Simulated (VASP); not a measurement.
# YbP (Fm-3m) in VASP: further runs

Runs on YbP. Level: PBEsol. Tasks: single point, relaxation of cell and atoms.

All numbers are computed with VASP 6.6.1; they aren't measurements. Logs are shortened: lines on timing, memory, paths and dates and some standing lists are left out, and cuts for length are marked.

## (1) The cell of the first run

Symmetry: Fm-3m, No. 225, cubic system. The conventional cell has a = 5.516 Å, b = 5.516 Å, c = 5.516 Å, α = 90.00°, β = 90.00°, γ = 90.00°. Within 3.6 Å of Yb (site symmetry m-3m) lie 6 P at 2.76 Å. Within 3.6 Å of P (site symmetry m-3m) lie 6 Yb at 2.76 Å.

## (2) Single point, PBEsol

INCAR reads:

```
  PREC = Accurate
  ENCUT = 520
  EDIFF = 1E-7
  ISMEAR = 0
  SIGMA = 0.1
  LREAL = False
  LASPH = True
  NELM = 100
  ALGO = Normal
  ISIF = 2
  LWAVE = False
  LCHARG = False
  GGA = PS
  NBANDS = 22
```

KPOINTS reads:

```
Automatic mesh
0
Gamma
  10 10 10
```

POSCAR reads:

```
YbP
1.0
    0.0000000000      2.7580056337      2.7580056337
    2.7580056337      0.0000000000      2.7580056337
    2.7580056337      2.7580056337      0.0000000000
Yb P
1 1
Direct
    0.5000000000      0.5000000000      0.5000000000
    0.0000000000      0.0000000000      0.0000000000
```

Potentials or basis: VASP PAW PBE potentials, release 64 (Yb, P).

Command:

```sh
$ cat potpaw_PBE.64/Yb/POTCAR potpaw_PBE.64/P/POTCAR > POTCAR
$ mpirun -np 1 vasp_std > vasp.out
```

OUTCAR:

```text
PREC = Accurate
   ENCUT = 520
   EDIFF = 1E-7
   ISMEAR = 0
   LREAL = False
   LASPH = True
   NELM = 100
   ISIF = 2
   GGA = PS

 ion  position               nearest neighbor table
   1  0.500  0.500  0.500-   2 2.76   2 2.76   2 2.76   2 2.76   2 2.76   2 2.76
   2  0.000  0.000  0.000-   1 2.76   1 2.76   1 2.76   1 2.76   1 2.76   1 2.76

  LATTYP: Found a face centered cubic cell.
 ALAT       =     5.5160112674

  Lattice vectors:

 A1 = (   0.0000000000,   2.7580056337,   2.7580056337)
 A2 = (   2.7580056337,   0.0000000000,   2.7580056337)
 A3 = (   2.7580056337,   2.7580056337,   0.0000000000)

Analysis of symmetry for initial positions (statically):
=====================================================================
 Subroutine PRICEL returns:
 Original cell was already a primitive cell.

 Routine SETGRP: Setting up the symmetry group for a
 face centered cubic supercell.

 Subroutine GETGRP returns: Found 48 space group operations
 (whereof 48 operations were pure point group operations)
 out of a pool of 48 trial point group operations.

The static configuration has the point symmetry O_h .

Analysis of symmetry for dynamics (positions and initial velocities):
=====================================================================
 Subroutine PRICEL returns:
 Original cell was already a primitive cell.

 Routine SETGRP: Setting up the symmetry group for a
 face centered cubic supercell.

 Subroutine GETGRP returns: Found 48 space group operations
 (whereof 48 operations were pure point group operations)
 out of a pool of 48 trial point group operations.

The dynamic configuration has the point symmetry O_h .

 Subroutine INISYM returns: Found 48 space group operations
 (whereof 48 operations are pure point group operations),
 and found     1 'primitive' translations

----------------------------------------------------------------------------------------

                                     Primitive cell

  volume of cell :      41.9581

  direct lattice vectors                    reciprocal lattice vectors
     0.000000000  2.758005634  2.758005634    -0.181290420  0.181290420  0.181290420
     2.758005634  0.000000000  2.758005634     0.181290420 -0.181290420  0.181290420
     2.758005634  2.758005634  0.000000000     0.181290420  0.181290420 -0.181290420

  length of vectors
     3.900408972  3.900408972  3.900408972     0.314004219  0.314004219  0.314004219

  position of ions in fractional coordinates (direct lattice)
     0.500000000  0.500000000  0.500000000
     0.000000000  0.000000000  0.000000000

  ion indices of the primitive-cell ions
   primitive index   ion index
                 1           1
                 2           2

----------------------------------------------------------------------------------------

 KPOINTS: Automatic mesh

Automatic generation of k-mesh.
 Grid dimensions read from file:
 generate k-points for:   10   10   10

 Generating k-lattice:

  Cartesian coordinates                     Fractional coordinates (reciprocal lattice)
    -0.018129042  0.018129042  0.018129042     0.100000000  0.000000000  0.000000000
     0.018129042 -0.018129042  0.018129042     0.000000000  0.100000000  0.000000000
     0.018129042  0.018129042 -0.018129042     0.000000000  0.000000000  0.100000000

  Length of vectors
     0.031400422  0.031400422  0.031400422

  Shift w.r.t. Gamma in fractional coordinates (k-lattice)
     0.000000000  0.000000000  0.000000000

 Subroutine IBZKPT returns following result:
 ===========================================

 Found     47 irreducible k-points:

 Following reciprocal coordinates:
            Coordinates               Weight
  0.000000  0.000000  0.000000      1.000000
  0.100000  0.000000  0.000000      8.000000
  0.200000  0.000000  0.000000      8.000000
  0.300000  0.000000  0.000000      8.000000
  0.400000  0.000000  0.000000      8.000000
  0.500000  0.000000  0.000000      4.000000
[... 16 lines left out ...]
  0.300000  0.300000  0.000000      6.000000
  0.400000  0.300000  0.000000     24.000000
 [... further k-points ...]
   k-points           NKPTS =     47   k-points in BZ     NKDIM =     47   number of bands    NBANDS=     22
   number of dos      NEDOS =    301   number of ions     NIONS =      2
   total plane-waves  NPLWV =  27000
   dimension x,y,z NGX =    30 NGY =   30 NGZ =   30
   dimension x,y,z NGXF=    60 NGYF=   60 NGZF=   60
   ions per type =               1   1
   NGX,Y,Z   is equivalent  to a cutoff of  12.79, 12.79, 12.79 a.u.
   NGXF,Y,Z  is equivalent  to a cutoff of  25.57, 25.57, 25.57 a.u.
 SYSTEM =  unknown system
   PREC   = accura    normal or accurate (medium, high low for compatibility)
   ISTART =      0    job   : 0-new  1-cont  2-samecut
   ICHARG =      2    charge: 1-file 2-atom 10-const
   ISPIN  =      1    spin polarized calculation?
   LNONCOLLINEAR =      F non collinear calculations
   LSORBIT =      F    spin-orbit coupling
   LASPH  =      T    aspherical Exc in radial PAW
   ENCUT  =  520.0 eV  38.22 Ry    6.18 a.u.   7.25  7.25  7.25*2*pi/ulx,y,z
   NELM   =    100;   NELMIN=  2; NELMDL= -5     # of ELM steps
   EDIFF  = 0.1E-06   stopping-criterion for ELM
   LREAL  =      F    real-space projection
   EDIFFG = 0.1E-05   stopping-criterion for IOM
   NSW    =      0    number of steps for IOM
   IBRION =     -1    ionic relax: 0-MD 1-quasi-New 2-CG
   NFREE  =      0    steps in history (QN), initial steepest desc. (CG)
   ISIF   =      2    stress and relaxation
   ISYM   =      2    0-nonsym 1-usesym 2-fastsym
   POTIM  = 0.5000    time-step for ionic-motion
   TEBEG  =    0.0;   TEEND  =   0.0 temperature during run
   PSTRESS=    0.0 pullay stress
   NELECT =      29.0000    total number of electrons
   NUPDOWN=      -1.0000    fix difference up-down
   EMIN   =  10.00;   EMAX   =-10.00  energy-range for DOS
   EFERMI =   0.00;   METHOD = LEGACY
   ISMEAR =     0;   SIGMA  =   0.10  broadening in eV -4-tet -1-fermi 0-gaus
   EFERMI_NEDOS =   21; number of points for ismear=-14 and -15
   IALGO  =     38    algorithm
   IMIX   =      4    mixing-type and parameters
     AMIX     =   0.40;   BMIX     =  1.00
     AMIX_MAG =   1.60;   BMIX_MAG =  1.00
  volume/ion in A,a.u.               =      20.98       141.57
  Fermi-wavevector in a.u.,A,eV,Ry     =   1.447446  2.735276 28.505562  2.095100
  Thomas-Fermi vector in A             =   2.565400
   LORBIT       =      0    0 simple, 1 ext, 2 COOP (PROOUT), +10 PAW based schemes
   GGA     = PS    functional components
   LHFCALC =     F    Hartree Fock is set to
   AEXX    =    0.0000 exact exchange contribution
   IVDW    =     0    specifies the selected vdW correction
   LEPSILON=     F    determine dielectric tensor
   LRPA    =     F    only Hartree local field effects (RPA)
 non-spin polarized calculation
 Gauss-broadening in eV      SIGMA  =   0.10
  energy-cutoff  :      520.00
  volume of cell :       41.96
 maximum number of plane-waves:      1158
 NGX is ok and might be reduce to    30
   NGX = 15   NGY = 15   NGZ = 15

 number of electron      29.0000001 magnetization

 Free energy of the ion-electron system (eV)
  ---------------------------------------------------
  ext. energy  EPLUGINS =         0.00000000
  ---------------------------------------------------
  free energy    TOTEN  =       -12.18740066 eV

  energy without entropy =      -12.17175825  energy(sigma->0) =      -12.17957946

 E-fermi :   3.3126     XC(G=0): -11.0188

 val. band max:        3.2800162524   @ k =   0.4000   0.3000   0.0000
 cond. band min:       3.3244279865   @ k =   0.4000   0.2000   0.0000
 fundamental gap:      0.0444117341
 Fermi energy:         3.3125638124

 k-point     1 :       0.0000    0.0000    0.0000
  band No.  band energies     occupation
      1     -47.5815      2.00000
      2     -19.6878      2.00000
      3     -19.6877      2.00000
      4     -19.6877      2.00000
      5      -7.0824      2.00000
      6       2.5194      2.00000
[... 14 lines left out ...]
     21       8.5351      0.00000
     22      12.8433      0.00000

 k-point     2 :       0.1000    0.0000    0.0000
  band No.  band energies     occupation
      1     -47.5807      2.00000
      2     -19.7149      2.00000
      3     -19.6903      2.00000
      4     -19.6903      2.00000
      5      -6.9361      2.00000
      6       2.3857      2.00000
[... 14 lines left out ...]
     21       9.1971      0.00000
     22      13.3516      0.00000

 k-point     3 :       0.2000    0.0000    0.0000
  band No.  band energies     occupation
      1     -47.5785      2.00000
      2     -19.7847      2.00000
      3     -19.6971      2.00000
      4     -19.6971      2.00000
      5      -6.5248      2.00000
      6       1.7061      2.00000
[... 14 lines left out ...]
     21      10.5742      0.00000
     22      14.4860      0.00000

 k-point     4 :       0.3000    0.0000    0.0000
  band No.  band energies     occupation
      1     -47.5759      2.00000
      2     -19.8688      2.00000
      3     -19.7054      2.00000
      4     -19.7054      2.00000
      5      -5.9340      2.00000
      6       0.5459      2.00000
[... 14 lines left out ...]
     21      11.3779      0.00000
     22      14.2845      0.00000

 k-point     5 :       0.4000    0.0000    0.0000
  band No.  band energies     occupation
      1     -47.5737      2.00000
      2     -19.9352      2.00000
      3     -19.7122      2.00000
      4     -19.7122      2.00000
      5      -5.3364      2.00000
      6      -0.4574      2.00000
[... 417 lines left out ...]
 k-point    22 :      -0.2000    0.2000    0.0000
  band No.  band energies     occupation
      1     -47.5750      2.00000
      2     -19.8537      2.00000
      3     -19.7548      2.00000
      4     -19.7028      2.00000
      5      -5.8345      2.00000
      6       0.5578      2.00000
[... 14 lines left out ...]
     21      12.2126      0.00000
     22      14.7336      0.00000

 k-point    23 :       0.3000    0.3000    0.0000
  band No.  band energies     occupation
      1     -47.5740      2.00000
      2     -19.8447      2.00000
      3     -19.7459      2.00000
      4     -19.7459      2.00000
      5      -5.9523      2.00000
      6       0.7287      2.00000
[... 14 lines left out ...]
     21      12.5960      0.00000
     22      15.0014      0.00000

 k-point    24 :       0.4000    0.3000    0.0000
  band No.  band energies     occupation
      1     -47.5723      2.00000
      2     -19.8763      2.00000
      3     -19.7631      2.00000
      4     -19.7554      2.00000
      5      -5.7343      2.00000
      6       0.6480      2.00000
[... 14 lines left out ...]
     21      11.6246      0.00000
     22      14.4683      0.00000

 [... further k-points ...]

------------------------ aborting loop because EDIFF is reached ----------------------------------------

  FORCE on cell =-STRESS in cart. coord.  units (eV):
  Direction    XX          YY          ZZ          XY          YZ          ZX
  --------------------------------------------------------------------------------------
  -------------------------------------------------------------------------------------
  Total        0.0642065      0.0642065      0.0642065      0.0000000      0.0000000      0.0000000
  in kB        2.4517393      2.4517393      2.4517393      0.0000000      0.0000000      0.0000000
  external PRESSURE =       2.4517393 kB  Pullay stress =       0.0000000 kB

 VOLUME and BASIS-vectors are now :
 -----------------------------------------------------------------------------
  energy-cutoff  :      520.00
  volume of cell :       41.96
      direct lattice vectors                 reciprocal lattice vectors
     0.000000000  2.758005634  2.758005634    -0.181290420  0.181290420  0.181290420
     2.758005634  0.000000000  2.758005634     0.181290420 -0.181290420  0.181290420
     2.758005634  2.758005634  0.000000000     0.181290420  0.181290420 -0.181290420

 POSITION                                       TOTAL-FORCE (eV/Angst)
 -----------------------------------------------------------------------------------
      2.75801      2.75801      2.75801         0.000000     -0.000000     -0.000000
      0.00000      0.00000      0.00000        -0.000000      0.000000      0.000000
 -----------------------------------------------------------------------------------
    total drift:                                0.000000     -0.000000      0.000000

  FREE ENERGIE OF THE ION-ELECTRON SYSTEM (eV)
  ---------------------------------------------------
  free  energy   TOTEN  =       -12.1874006590 eV

  energy  without entropy=      -12.1717582535  energy(sigma->0) =      -12.17957946
```

Run time: 89 s. Hardware: 1 thread of Intel Xeon Platinum 8488C (Sapphire Rapids), shared host; peak memory 0.21 GiB.

What came out:

```yaml
Free_energy: -12.1874 eV
Pressure: 0.2 GPa
```

Levels at points of the mesh, in eV from the Fermi level:
```tsv
k point	band 11	band 12	band 13	band 14	band 15	band 16	band 17	band 18	band 19	band 20
(0.00, 0.00, 0.00)	-0.32	-0.32	1.54	1.54	1.54	2.75	2.75	2.75	3.72	3.72
(0.50, 0.00, 0.00)	-0.42	-0.39	-0.39	-0.32	-0.30	4.94	6.23	6.29	6.29	8.34
(0.50, 0.50, 0.00)	-0.39	-0.39	-0.29	0.40	0.47	0.47	4.60	5.14	7.43	7.43
```

Caveat: the PAW data sets were made with another functional, which shifts forces and pressure a little; spin-orbit coupling is left out, which moves the levels of the heavy elements; without U or exact exchange the f levels are misplaced, which can shift volumes. Spin polarisation is off, so any magnetic state and its effect on volume and gap are missing.

## (3) Relaxation of cell and atoms, PBEsol

This run uses another cell than the first one, of 21.39 Å³/atom, 1.019 times its volume.

INCAR reads:

```
PREC = Accurate
ENCUT = 600
EDIFF = 1E-6
ISMEAR = 0
SIGMA = 0.1
LREAL = False
LASPH = True
NELM = 60
ALGO = Normal
ISIF = 3
LWAVE = False
LCHARG = False
GGA = PS
IBRION = 2
NSW = 100
EDIFFG = -0.005
```

KPOINTS reads:

```
regular mesh
0
Gamma
  10 10 10
```

POSCAR reads:

```
YbP
1.0
    0.0000000000      2.7757500000      2.7757500000
    2.7757500000      0.0000000000      2.7757500000
    2.7757500000      2.7757500000      0.0000000000
Yb P
1 1
Direct
    0.5000000000      0.5000000000      0.5000000000
    0.0000000000      0.0000000000      0.0000000000
```

Potentials or basis: VASP PAW PBE potentials, release 64 (Yb, P).

Command:

```sh
$ cat potpaw_PBE.64/Yb/POTCAR potpaw_PBE.64/P/POTCAR > POTCAR
$ mpirun -np 1 vasp_std > vasp.out
```

Wall time 3.2 min (1 thread of Intel Xeon Platinum 8488C (Sapphire Rapids), shared host); peak memory 0.22 GiB.

The run converged. Its results:

```
Free energy                            : -12.1882 eV
Relaxed volume                         : 20.99 Å³/atom
Relaxed cell                           : a = 3.901 Å, b = 3.901 Å, c = 3.901 Å, α = 60.00°, β = 60.00°, γ = 60.00°
Space group after relaxing (to 0.05 Å) : Fm-3m (No. 225)
Energy gained by relaxing              : 1.5 meV/atom
Ionic steps                            : 4
Pressure after relaxing                : 0.0 GPa
```

The path:
| step | energy change (eV) | largest force (eV/Å) | pressure (GPa) | volume (Å³) |
| --- | --- | --- | --- | --- |
| 1 | 0.0000 | 0.0000 | -1.21 | 42.77 |
| 2 | -0.0027 | 0.0000 | 0.47 | 41.78 |
| 3 | -0.0030 | 0.0000 | -0.11 | 42.02 |
| 4 | -0.0030 | 0.0000 | 0.01 | 41.97 |

Final structure:
```cif
data_structure
_symmetry_space_group_name_H-M 'P 1'
_symmetry_Int_Tables_number 1
_cell_length_a 3.9009
_cell_length_b 3.9009
_cell_length_c 3.9009
_cell_angle_alpha 60.000
_cell_angle_beta 60.000
_cell_angle_gamma 60.000
_cell_volume 41.97
loop_
_atom_site_label
_atom_site_type_symbol
_atom_site_fract_x
_atom_site_fract_y
_atom_site_fract_z
_atom_site_occupancy
Yb1 Yb 0.50000 0.50000 0.50000 1
P1 P 0.00000 0.00000 0.00000 1
```

Levels at points of the mesh, in eV from the Fermi level:
| k point | band 13 | band 14 | band 15 | band 16 | band 17 | band 18 |
| --- | --- | --- | --- | --- | --- | --- |
| (0.00, 0.00, 0.00) | 1.54 | 1.54 | 1.54 | 2.75 | 2.75 | 2.75 |
| (0.50, 0.00, 0.00) | -0.39 | -0.32 | -0.30 | 4.94 | 6.25 | 6.29 |
| (0.50, 0.50, 0.00) | -0.29 | 0.41 | 0.47 | 0.47 | 4.60 | 5.14 |

Caveat: the PAW data sets were made with another functional, which shifts forces and pressure a little; spin-orbit coupling is left out, which moves the levels of the heavy elements; without U or exact exchange the f levels are misplaced, which can shift volumes. Spin polarisation is off, so any magnetic state and its effect on volume and gap are missing.
